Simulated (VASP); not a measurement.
# Ba3PN (Pm-3m) in VASP: single point with PBEsol

Aim: the single point of Ba3PN with PBEsol.

All numbers are computed with VASP 6.6.1; they aren't measurements. Logs are shortened: lines on timing, memory, paths and dates and some standing lists are left out, and cuts for length are marked.

## 1. The cell of the first run

Symmetry: Pm-3m, No. 221, cubic system. The conventional cell has a = 5.451 Å, b = 5.451 Å, c = 5.451 Å, α = 90.00°, β = 90.00°, γ = 90.00°. Within 3.6 Å of Ba (site symmetry 4/mmm) lie 2 N at 2.73 Å. P (site symmetry m-3m) has 12 Ba at 3.85 Å and 8 N at 4.72 Å within 5.1 Å. N (site symmetry m-3m) has 6 Ba at 2.73 Å within 3.6 Å.

## 2. Single point, PBEsol

INCAR reads:

```
SYSTEM = Ba3PN
PREC = Accurate
ENCUT = 600
EDIFF = 1E-6
ISMEAR = -1
SIGMA = 0.1
LREAL = .False.
LASPH = .True.
NELM = 120
ALGO = Normal
ISIF = 2
LWAVE = .False.
LCHARG = .True.
GGA = PS
LELF = .True.
LVHAR = .True.
NBANDS = 28
GGA_COMPAT = .False.
```

KPOINTS reads:

```
regular mesh
0
Gamma
  3 3 3
  0 0 0
```

POSCAR reads:

```
Ba3PN
1.0
    5.4507300000      0.0000000000      0.0000000000
    0.0000000000      5.4507300000      0.0000000000
    0.0000000000      0.0000000000      5.4507300000
Ba P N
3 1 1
Direct
    0.0000000000      0.5000000000      0.5000000000
    0.5000000000      0.0000000000      0.5000000000
    0.5000000000      0.5000000000      0.0000000000
    0.0000000000      0.0000000000      0.0000000000
    0.5000000000      0.5000000000      0.5000000000
```

Potentials or basis: VASP PAW PBE potentials, release 64 (Ba_sv, P, N).

Launch:

```bash
$ cat potpaw_PBE.64/Ba_sv/POTCAR potpaw_PBE.64/P/POTCAR potpaw_PBE.64/N/POTCAR > POTCAR
$ mpirun -np 1 vasp_std > vasp.out
```

OUTCAR:

```text
SYSTEM = Ba3PN
   PREC = Accurate
   ENCUT = 600
   EDIFF = 1E-6
   ISMEAR = -1
   LREAL = .False.
   LASPH = .True.
   NELM = 120
   ISIF = 2
   GGA = PS

 ion  position               nearest neighbor table
   1  0.000  0.500  0.500-   5 2.73   5 2.73   4 3.85   2 3.85   3 3.85   4 3.85   2 3.85   4 3.85
                             4 3.85   2 3.85   3 3.85   3 3.85   3 3.85   2 3.85
   2  0.500  0.000  0.500-   5 2.73   5 2.73   4 3.85   1 3.85   3 3.85   4 3.85   1 3.85   3 3.85
                             3 3.85   3 3.85   1 3.85   4 3.85   4 3.85   1 3.85
   3  0.500  0.500  0.000-   5 2.73   5 2.73   4 3.85   1 3.85   1 3.85   2 3.85   2 3.85   2 3.85
                             4 3.85   2 3.85   1 3.85   4 3.85   1 3.85   4 3.85
   4  0.000  0.000  0.000-   1 3.85   2 3.85   3 3.85   1 3.85   2 3.85   1 3.85   3 3.85   1 3.85
                             2 3.85   3 3.85   2 3.85   3 3.85
   5  0.500  0.500  0.500-   1 2.73   2 2.73   3 2.73   3 2.73   2 2.73   1 2.73

  LATTYP: Found a simple cubic cell.
 ALAT       =     5.4507300000

  Lattice vectors:

 A1 = (   5.4507300000,   0.0000000000,   0.0000000000)
 A2 = (   0.0000000000,   5.4507300000,   0.0000000000)
 A3 = (   0.0000000000,   0.0000000000,   5.4507300000)

Analysis of symmetry for initial positions (statically):
=====================================================================
 Subroutine PRICEL returns:
 Original cell was already a primitive cell.

 Routine SETGRP: Setting up the symmetry group for a
 simple cubic supercell.

 Subroutine GETGRP returns: Found 48 space group operations
 (whereof 48 operations were pure point group operations)
 out of a pool of 48 trial point group operations.

The static configuration has the point symmetry O_h .

Analysis of symmetry for dynamics (positions and initial velocities):
=====================================================================
 Subroutine PRICEL returns:
 Original cell was already a primitive cell.

 Routine SETGRP: Setting up the symmetry group for a
 simple cubic supercell.

 Subroutine GETGRP returns: Found 48 space group operations
 (whereof 48 operations were pure point group operations)
 out of a pool of 48 trial point group operations.

The dynamic configuration has the point symmetry O_h .

 Subroutine INISYM returns: Found 48 space group operations
 (whereof 48 operations are pure point group operations),
 and found     1 'primitive' translations

----------------------------------------------------------------------------------------

                                     Primitive cell

  volume of cell :     161.9437

  direct lattice vectors                    reciprocal lattice vectors
     5.450730000  0.000000000  0.000000000     0.183461665  0.000000000  0.000000000
     0.000000000  5.450730000  0.000000000     0.000000000  0.183461665  0.000000000
     0.000000000  0.000000000  5.450730000     0.000000000  0.000000000  0.183461665

  length of vectors
     5.450730000  5.450730000  5.450730000     0.183461665  0.183461665  0.183461665

  position of ions in fractional coordinates (direct lattice)
     0.000000000  0.500000000  0.500000000
     0.500000000  0.000000000  0.500000000
     0.500000000  0.500000000  0.000000000
     0.000000000  0.000000000  0.000000000
     0.500000000  0.500000000  0.500000000

  ion indices of the primitive-cell ions
   primitive index   ion index
                 1           1
                 2           2
                 3           3
                 4           4
                 5           5

----------------------------------------------------------------------------------------

 KPOINTS: regular mesh

Automatic generation of k-mesh.
 Grid dimensions read from file:
 generate k-points for:    3    3    3

 Generating k-lattice:

  Cartesian coordinates                     Fractional coordinates (reciprocal lattice)
     0.061153888  0.000000000  0.000000000     0.333333333  0.000000000  0.000000000
     0.000000000  0.061153888  0.000000000     0.000000000  0.333333333  0.000000000
     0.000000000  0.000000000  0.061153888     0.000000000  0.000000000  0.333333333

  Length of vectors
     0.061153888  0.061153888  0.061153888

  Shift w.r.t. Gamma in fractional coordinates (k-lattice)
     0.000000000  0.000000000  0.000000000

 Subroutine IBZKPT returns following result:
 ===========================================

 Found      4 irreducible k-points:

 Following reciprocal coordinates:
            Coordinates               Weight
  0.000000  0.000000  0.000000      1.000000
  0.333333  0.000000  0.000000      6.000000
  0.333333  0.333333  0.000000     12.000000
  0.333333  0.333333  0.333333      8.000000
   k-points           NKPTS =      4   k-points in BZ     NKDIM =      4   number of bands    NBANDS=     28
   number of dos      NEDOS =    301   number of ions     NIONS =      5
   total plane-waves  NPLWV = 110592
   dimension x,y,z NGX =    48 NGY =   48 NGZ =   48
   dimension x,y,z NGXF=    96 NGYF=   96 NGZF=   96
   ions per type =               3   1   1
   NGX,Y,Z   is equivalent  to a cutoff of  14.64, 14.64, 14.64 a.u.
   NGXF,Y,Z  is equivalent  to a cutoff of  29.28, 29.28, 29.28 a.u.
 SYSTEM =  Ba3PN
   PREC   = accura    normal or accurate (medium, high low for compatibility)
   ISTART =      0    job   : 0-new  1-cont  2-samecut
   ICHARG =      2    charge: 1-file 2-atom 10-const
   ISPIN  =      1    spin polarized calculation?
   LNONCOLLINEAR =      F non collinear calculations
   LSORBIT =      F    spin-orbit coupling
   LASPH  =      T    aspherical Exc in radial PAW
   ENCUT  =  600.0 eV  44.10 Ry    6.64 a.u.  10.89 10.89 10.89*2*pi/ulx,y,z
   NELM   =    120;   NELMIN=  2; NELMDL= -5     # of ELM steps
   EDIFF  = 0.1E-05   stopping-criterion for ELM
   LREAL  =      F    real-space projection
   EDIFFG = 0.1E-04   stopping-criterion for IOM
   NSW    =      0    number of steps for IOM
   IBRION =     -1    ionic relax: 0-MD 1-quasi-New 2-CG
   NFREE  =      0    steps in history (QN), initial steepest desc. (CG)
   ISIF   =      2    stress and relaxation
   ISYM   =      2    0-nonsym 1-usesym 2-fastsym
   POTIM  = 0.5000    time-step for ionic-motion
   TEBEG  =    0.0;   TEEND  =   0.0 temperature during run
   PSTRESS=    0.0 pullay stress
   NELECT =      40.0000    total number of electrons
   NUPDOWN=      -1.0000    fix difference up-down
   EMIN   =  10.00;   EMAX   =-10.00  energy-range for DOS
   EFERMI =   0.00;   METHOD = LEGACY
   ISMEAR =    -1;   SIGMA  =   0.10  broadening in eV -4-tet -1-fermi 0-gaus
   EFERMI_NEDOS =   21; number of points for ismear=-14 and -15
   IALGO  =     38    algorithm
   IMIX   =      4    mixing-type and parameters
     AMIX     =   0.40;   BMIX     =  1.00
     AMIX_MAG =   1.60;   BMIX_MAG =  1.00
  volume/ion in A,a.u.               =      32.39       218.57
  Fermi-wavevector in a.u.,A,eV,Ry     =   1.027165  1.941060 14.355067  1.055068
  Thomas-Fermi vector in A             =   2.161096
   LORBIT       =      0    0 simple, 1 ext, 2 COOP (PROOUT), +10 PAW based schemes
   GGA     = PS    functional components
   LHFCALC =     F    Hartree Fock is set to
   AEXX    =    0.0000 exact exchange contribution
   IVDW    =     0    specifies the selected vdW correction
   LEPSILON=     F    determine dielectric tensor
   LRPA    =     F    only Hartree local field effects (RPA)
 non-spin polarized calculation
  energy-cutoff  :      600.00
  volume of cell :      161.94
 maximum number of plane-waves:      5449
 NGX is ok and might be reduce to    48
   NGX = 21   NGY = 21   NGZ = 21

 number of electron      39.9999999 magnetization

 Free energy of the ion-electron system (eV)
  ---------------------------------------------------
  ext. energy  EPLUGINS =         0.00000000
  ---------------------------------------------------
  free energy    TOTEN  =       -23.75349613 eV

  energy without entropy =      -23.71148904  energy(sigma->0) =      -23.73249258

 E-fermi :   2.8328     XC(G=0):  -8.8889

 val. band max:        2.7781594564   @ k =   0.0000   0.0000   0.0000
 cond. band min:       3.1307483966   @ k =   0.0000   0.0000   0.0000
 fundamental gap:      0.3525889401
 Fermi energy:         2.8328489059

 k-point     1 :       0.0000    0.0000    0.0000
  band No.  band energies     occupation
      1     -25.2976      2.00000
      2     -25.0427      2.00000
      3     -25.0427      2.00000
      4     -11.0199      2.00000
      5     -11.0199      2.00000
      6     -11.0199      2.00000
[... 20 lines left out ...]
     27       6.5268      0.00000
     28       6.5268      0.00000

 k-point     2 :       0.3333    0.0000    0.0000
  band No.  band energies     occupation
      1     -25.2443      2.00000
      2     -25.0961      2.00000
      3     -25.0420      2.00000
      4     -11.0997      2.00000
      5     -10.8800      2.00000
      6     -10.8800      2.00000
[... 20 lines left out ...]
     27       5.6024      0.00000
     28       7.3896      0.00000

 k-point     3 :       0.3333    0.3333    0.0000
  band No.  band energies     occupation
      1     -25.1991      2.00000
      2     -25.1048      2.00000
      3     -25.0761      2.00000
      4     -11.6072      2.00000
      5     -10.8767      2.00000
      6     -10.7217      2.00000
[... 20 lines left out ...]
     27       6.2993      0.00000
     28       6.4229      0.00000

 k-point     4 :       0.3333    0.3333    0.3333
  band No.  band energies     occupation
      1     -25.1683      2.00000
      2     -25.1038      2.00000
      3     -25.1038      2.00000
      4     -12.0491      2.00000
      5     -10.8884      2.00000
      6     -10.8477      2.00000
[... 20 lines left out ...]
     27       5.9909      0.00000
     28       6.9183      0.00000

------------------------ aborting loop because EDIFF is reached ----------------------------------------

  FORCE on cell =-STRESS in cart. coord.  units (eV):
  Direction    XX          YY          ZZ          XY          YZ          ZX
  --------------------------------------------------------------------------------------
  -------------------------------------------------------------------------------------
  Total       -1.9632569     -1.9632569     -1.9632569      0.0000000     -0.0000000      0.0000000
  in kB      -19.4233306    -19.4233306    -19.4233306      0.0000000     -0.0000000      0.0000000
  external PRESSURE =     -19.4233306 kB  Pullay stress =       0.0000000 kB

 VOLUME and BASIS-vectors are now :
 -----------------------------------------------------------------------------
  energy-cutoff  :      600.00
  volume of cell :      161.94
      direct lattice vectors                 reciprocal lattice vectors
     5.450730000  0.000000000  0.000000000     0.183461665  0.000000000  0.000000000
     0.000000000  5.450730000  0.000000000     0.000000000  0.183461665  0.000000000
     0.000000000  0.000000000  5.450730000     0.000000000  0.000000000  0.183461665

 POSITION                                       TOTAL-FORCE (eV/Angst)
 -----------------------------------------------------------------------------------
      0.00000      2.72537      2.72537         0.000000      0.000000      0.000000
      2.72537      0.00000      2.72537         0.000000      0.000000      0.000000
      2.72537      2.72537      0.00000         0.000000      0.000000      0.000000
      0.00000      0.00000      0.00000         0.000000      0.000000      0.000000
      2.72537      2.72537      2.72537         0.000000      0.000000      0.000000
 -----------------------------------------------------------------------------------
    total drift:                                0.000000     -0.000000     -0.000000

  FREE ENERGIE OF THE ION-ELECTRON SYSTEM (eV)
  ---------------------------------------------------
  free  energy   TOTEN  =       -23.7534961266 eV

  energy  without entropy=      -23.7114890399  energy(sigma->0) =      -23.73249258
```

Run time: 38 s. Hardware: 1 thread of Intel Xeon (Emerald Rapids), shared host; peak memory 0.32 GiB.

Results:

* Free energy: -23.7535 eV
* Pressure: -1.9 GPa
* Band gap on the k mesh: 0.02 eV

Levels at points of the mesh, in eV from the valence-band top:
```tsv
k point	band 16	band 17	band 18	band 19	band 20	band 21	band 22	band 23	band 24	band 25
(0.00, 0.00, 0.00)	-0.66	-0.66	0.00	0.00	0.00	0.02	0.02	0.37	0.45	0.45
```

Caveat: the smearing spreads over this small gap; semilocal functionals underestimate gaps, and a narrow one can read as zero; the PAW data sets were made with another functional, which shifts forces and pressure a little; spin-orbit coupling is left out, which moves the levels of the heavy elements.

The gap in the log of VASP goes by the Fermi energy; the results here count the filled bands.